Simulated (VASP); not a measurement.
# Si (I4/mmm) in VASP: a series of runs

One crystal, Si, is run at these levels: PBEsol; tasks: single point.

All numbers are computed with VASP 6.6.1; they aren't measurements. Logs are shortened: lines on timing, memory, paths and dates and some standing lists are left out, and cuts for length are marked.

### Step 1. The structure

It takes space group I4/mmm (No. 139, tetragonal). Conventional cell: a = 3.254 Å, b = 3.254 Å, c = 2.641 Å, α = 90.00°, β = 90.00°, γ = 90.00°. Si (site symmetry 4/mmm) has 10 Si at 2.64 to 2.65 Å as nearest neighbours.

This isn't the form of Si at room conditions, which is diamond.

### Step 2. Single point, PBEsol

Contents of INCAR:

```
PREC = Accurate
ENCUT = 520
EDIFF = 1E-7
ISMEAR = 0
SIGMA = 0.15
LREAL = False
LASPH = True
NELM = 80
ALGO = Normal
ISIF = 2
LWAVE = False
LCHARG = False
GGA = PS
NBANDS = 8
```

Contents of KPOINTS:

```
regular mesh
0
Gamma
  22 22 22
```

Contents of POSCAR:

```
Si
1.0
   -1.6269149300      1.6269149300      1.3203298500
    1.6269149300     -1.6269149300      1.3203298500
    1.6269149300      1.6269149300     -1.3203298500
Si
1
Direct
    0.0000000000      0.0000000000      0.0000000000
```

Potentials or basis: VASP PAW PBE potentials, release 64 (Si).

Command:

```
cat potpaw_PBE.64/Si/POTCAR > POTCAR
mpirun -np 1 vasp_std > vasp.out
```

OUTCAR:

```text
PREC = Accurate
   ENCUT = 520
   EDIFF = 1E-7
   ISMEAR = 0
   LREAL = False
   LASPH = True
   NELM = 80
   ISIF = 2
   GGA = PS

 ion  position               nearest neighbor table
   1  0.000  0.000  0.000-

  LATTYP: Found a body centered tetragonal cell.
 ALAT       =     3.2538298600
 C/A-ratio  =     0.8115543263

  Lattice vectors:

 A1 = (  -1.6269149300,   1.6269149300,   1.3203298500)
 A2 = (   1.6269149300,  -1.6269149300,   1.3203298500)
 A3 = (   1.6269149300,   1.6269149300,  -1.3203298500)

Analysis of symmetry for initial positions (statically):
=====================================================================
 Subroutine PRICEL returns:
 Original cell was already a primitive cell.

 Routine SETGRP: Setting up the symmetry group for a
 body centered tetragonal supercell.

 Subroutine GETGRP returns: Found 16 space group operations
 (whereof 16 operations were pure point group operations)
 out of a pool of 16 trial point group operations.

The static configuration has the point symmetry D_4h.

Analysis of symmetry for dynamics (positions and initial velocities):
=====================================================================
 Subroutine PRICEL returns:
 Original cell was already a primitive cell.

 Routine SETGRP: Setting up the symmetry group for a
 body centered tetragonal supercell.

 Subroutine GETGRP returns: Found 16 space group operations
 (whereof 16 operations were pure point group operations)
 out of a pool of 16 trial point group operations.

The dynamic configuration has the point symmetry D_4h.

 Subroutine INISYM returns: Found 16 space group operations
 (whereof 16 operations are pure point group operations),
 and found     1 'primitive' translations

----------------------------------------------------------------------------------------

                                     Primitive cell

  volume of cell :      13.9789

  direct lattice vectors                    reciprocal lattice vectors
    -1.626914930  1.626914930  1.320329850     0.000000000  0.307330144  0.378693249
     1.626914930 -1.626914930  1.320329850     0.307330144  0.000000000  0.378693249
     1.626914930  1.626914930 -1.320329850     0.307330144  0.307330144  0.000000000

  length of vectors
[... 80 lines left out ...]
   EDIFF  = 0.1E-06   stopping-criterion for ELM
   LREAL  =      F    real-space projection
   EDIFFG = 0.1E-05   stopping-criterion for IOM
   NSW    =      0    number of steps for IOM
   IBRION =     -1    ionic relax: 0-MD 1-quasi-New 2-CG
   NFREE  =      0    steps in history (QN), initial steepest desc. (CG)
   ISIF   =      2    stress and relaxation
   ISYM   =      2    0-nonsym 1-usesym 2-fastsym
   POTIM  = 0.5000    time-step for ionic-motion
   TEBEG  =    0.0;   TEEND  =   0.0 temperature during run
   PSTRESS=    0.0 pullay stress
   NELECT =       4.0000    total number of electrons
   NUPDOWN=      -1.0000    fix difference up-down
   EMIN   =  10.00;   EMAX   =-10.00  energy-range for DOS
   EFERMI =   0.00;   METHOD = LEGACY
   ISMEAR =     0;   SIGMA  =   0.15  broadening in eV -4-tet -1-fermi 0-gaus
   EFERMI_NEDOS =   21; number of points for ismear=-14 and -15
   IALGO  =     38    algorithm
   IMIX   =      4    mixing-type and parameters
     AMIX     =   0.40;   BMIX     =  1.00
     AMIX_MAG =   1.60;   BMIX_MAG =  1.00
  volume/ion in A,a.u.               =      13.98        94.33
  Fermi-wavevector in a.u.,A,eV,Ry     =   1.078791  2.038620 15.834335  1.163791
  Thomas-Fermi vector in A             =   2.214739
   LORBIT       =      0    0 simple, 1 ext, 2 COOP (PROOUT), +10 PAW based schemes
   GGA     = PS    functional components
   LHFCALC =     F    Hartree Fock is set to
   AEXX    =    0.0000 exact exchange contribution
   IVDW    =     0    specifies the selected vdW correction
   LEPSILON=     F    determine dielectric tensor
   LRPA    =     F    only Hartree local field effects (RPA)
 non-spin polarized calculation
 Gauss-broadening in eV      SIGMA  =   0.15
  energy-cutoff  :      520.00
  volume of cell :       13.98
 maximum number of plane-waves:       388
   NGX =  9   NGY =  9   NGZ =  9

 number of electron       3.9999999 magnetization

 Free energy of the ion-electron system (eV)
  ---------------------------------------------------
  ext. energy  EPLUGINS =         0.00000000
  ---------------------------------------------------
  free energy    TOTEN  =        -5.39470551 eV

  energy without entropy =       -5.39008543  energy(sigma->0) =       -5.39239547

 E-fermi :  10.5233     XC(G=0): -11.3753

 val. band max:       10.5209319848   @ k =  -0.2727   0.2727   0.1818
 cond. band min:      10.5319416938   @ k =  -0.1364  -0.3182   0.1364
 fundamental gap:      0.0110097090
 Fermi energy:        10.5232932263

 k-point     1 :       0.0000    0.0000    0.0000
  band No.  band energies     occupation
      1      -4.2154      2.00000
      2      20.1211      0.00000
      3      20.6870      0.00000
      4      20.6870      0.00000
      5      23.5127      0.00000
      6      24.4485      0.00000
      7      25.7882      0.00000
      8      25.7882      0.00000
[... 243 lines left out ...]
 k-point    24 :      -0.4545    0.0455    0.0000
  band No.  band energies     occupation
      1       2.0364      2.00000
      2       6.8866      2.00000
      3      14.5065      0.00000
      4      16.5667      0.00000
      5      18.0880      0.00000
      6      20.7469      0.00000
      7      29.4777      0.00000
      8      32.2441      0.00000

 [... further k-points ...]

------------------------ aborting loop because EDIFF is reached ----------------------------------------

  FORCE on cell =-STRESS in cart. coord.  units (eV):
  Direction    XX          YY          ZZ          XY          YZ          ZX
  --------------------------------------------------------------------------------------
  -------------------------------------------------------------------------------------
  Total        0.0900476      0.0900476      0.0883759      0.0000000     -0.0000000      0.0000000
  in kB       10.3207328     10.3207328     10.1291312      0.0000000     -0.0000000      0.0000000
  external PRESSURE =      10.2568656 kB  Pullay stress =       0.0000000 kB

 VOLUME and BASIS-vectors are now :
 -----------------------------------------------------------------------------
  energy-cutoff  :      520.00
  volume of cell :       13.98
      direct lattice vectors                 reciprocal lattice vectors
    -1.626914930  1.626914930  1.320329850     0.000000000  0.307330144  0.378693249
     1.626914930 -1.626914930  1.320329850     0.307330144  0.000000000  0.378693249
     1.626914930  1.626914930 -1.320329850     0.307330144  0.307330144  0.000000000

 POSITION                                       TOTAL-FORCE (eV/Angst)
 -----------------------------------------------------------------------------------
      0.00000      0.00000      0.00000        -0.000000      0.000000      0.000000
 -----------------------------------------------------------------------------------
    total drift:                                0.000000      0.000000     -0.000000

  FREE ENERGIE OF THE ION-ELECTRON SYSTEM (eV)
  ---------------------------------------------------
  free  energy   TOTEN  =        -5.3947055117 eV

  energy  without entropy=       -5.3900854295  energy(sigma->0) =       -5.39239547
```

stdout:

```text
POSCAR found type information on POSCAR Si
 POSCAR found :  1 types and       1 ions
 scaLAPACK will be used
 -----------------------------------------------------------------------------
|                                                                             |
|                                                                             |
|     You enforced a specific xc type in the INCAR file but a different       |
|     I HOPE YOU KNOW WHAT YOU ARE DOING!                                     |
|                                                                             |
 -----------------------------------------------------------------------------

 LDA part: xc-table for (Slater+PW92), standard interpolation
 POSCAR, INCAR and KPOINTS ok, starting setup
 FFT: planning ... GRIDC
 FFT: planning ... GRID_SOFT
 FFT: planning ... GRID
 WAVECAR not read
 entering main loop
```

It took 40 s on 1 thread of Intel Xeon 6975P-C, shared host; peak memory 0.18 GiB.

What came out:

| Quantity | Value |
| --- | --- |
| Free energy | -5.3947 eV |
| Pressure | 1.0 GPa |
| Band gap on the k mesh | none (metal or under the smearing width) |

Caveat: the PAW data sets were made with another functional, which shifts forces and pressure a little.

### Step 3. Single point, PBEsol

Contents of INCAR:

```
SYSTEM = Si
ALGO = Normal
EDIFF = 1E-6
ENCUT = 520
GGA = PS
ISIF = 2
ISMEAR = 0
LASPH = .True.
LCHARG = .False.
LREAL = .False.
LWAVE = .False.
NBANDS = 8
NELM = 80
PREC = Accurate
SIGMA = 0.15
```

Contents of KPOINTS:

```
k-points
0
Gamma
  26 26 26
  0 0 0
```

POSCAR is that of step 2.

Potentials or basis: VASP PAW PBE potentials, release 64 (Si).

Command:

```
cat potpaw_PBE.64/Si/POTCAR > POTCAR
mpirun -np 1 vasp_std > vasp.out
```

It took 53 s on 1 thread of Intel Xeon 6975P-C, shared host; peak memory 0.23 GiB.

It converged, with:

```yaml
Free_energy: -5.3931 eV
Pressure: 1.1 GPa
Band_gap_on_the_k_mesh: none (metal or under the smearing width)
```

Stress tensor (GPa, compression positive):
```
1.33 0.00 0.00
0.00 1.33 0.00
0.00 0.00 0.59
```

Levels at points of the mesh, in eV from the Fermi level:
| k point | band 1 | band 2 | band 3 | band 4 | band 5 |
| --- | --- | --- | --- | --- | --- |
| (0.00, 0.00, 0.00) | -14.71 | 9.62 | 10.19 | 10.19 | 13.02 |
| (0.50, 0.00, 0.00) | -6.44 | -6.04 | 4.86 | 6.34 | 6.61 |
| (0.50, 0.50, 0.00) | -8.51 | -7.39 | 9.10 | 11.51 | 11.79 |
| (0.50, 0.50, 0.50) | -2.37 | -2.37 | -1.43 | 1.15 | 4.22 |

Caveat: the PAW data sets were made with another functional, which shifts forces and pressure a little.
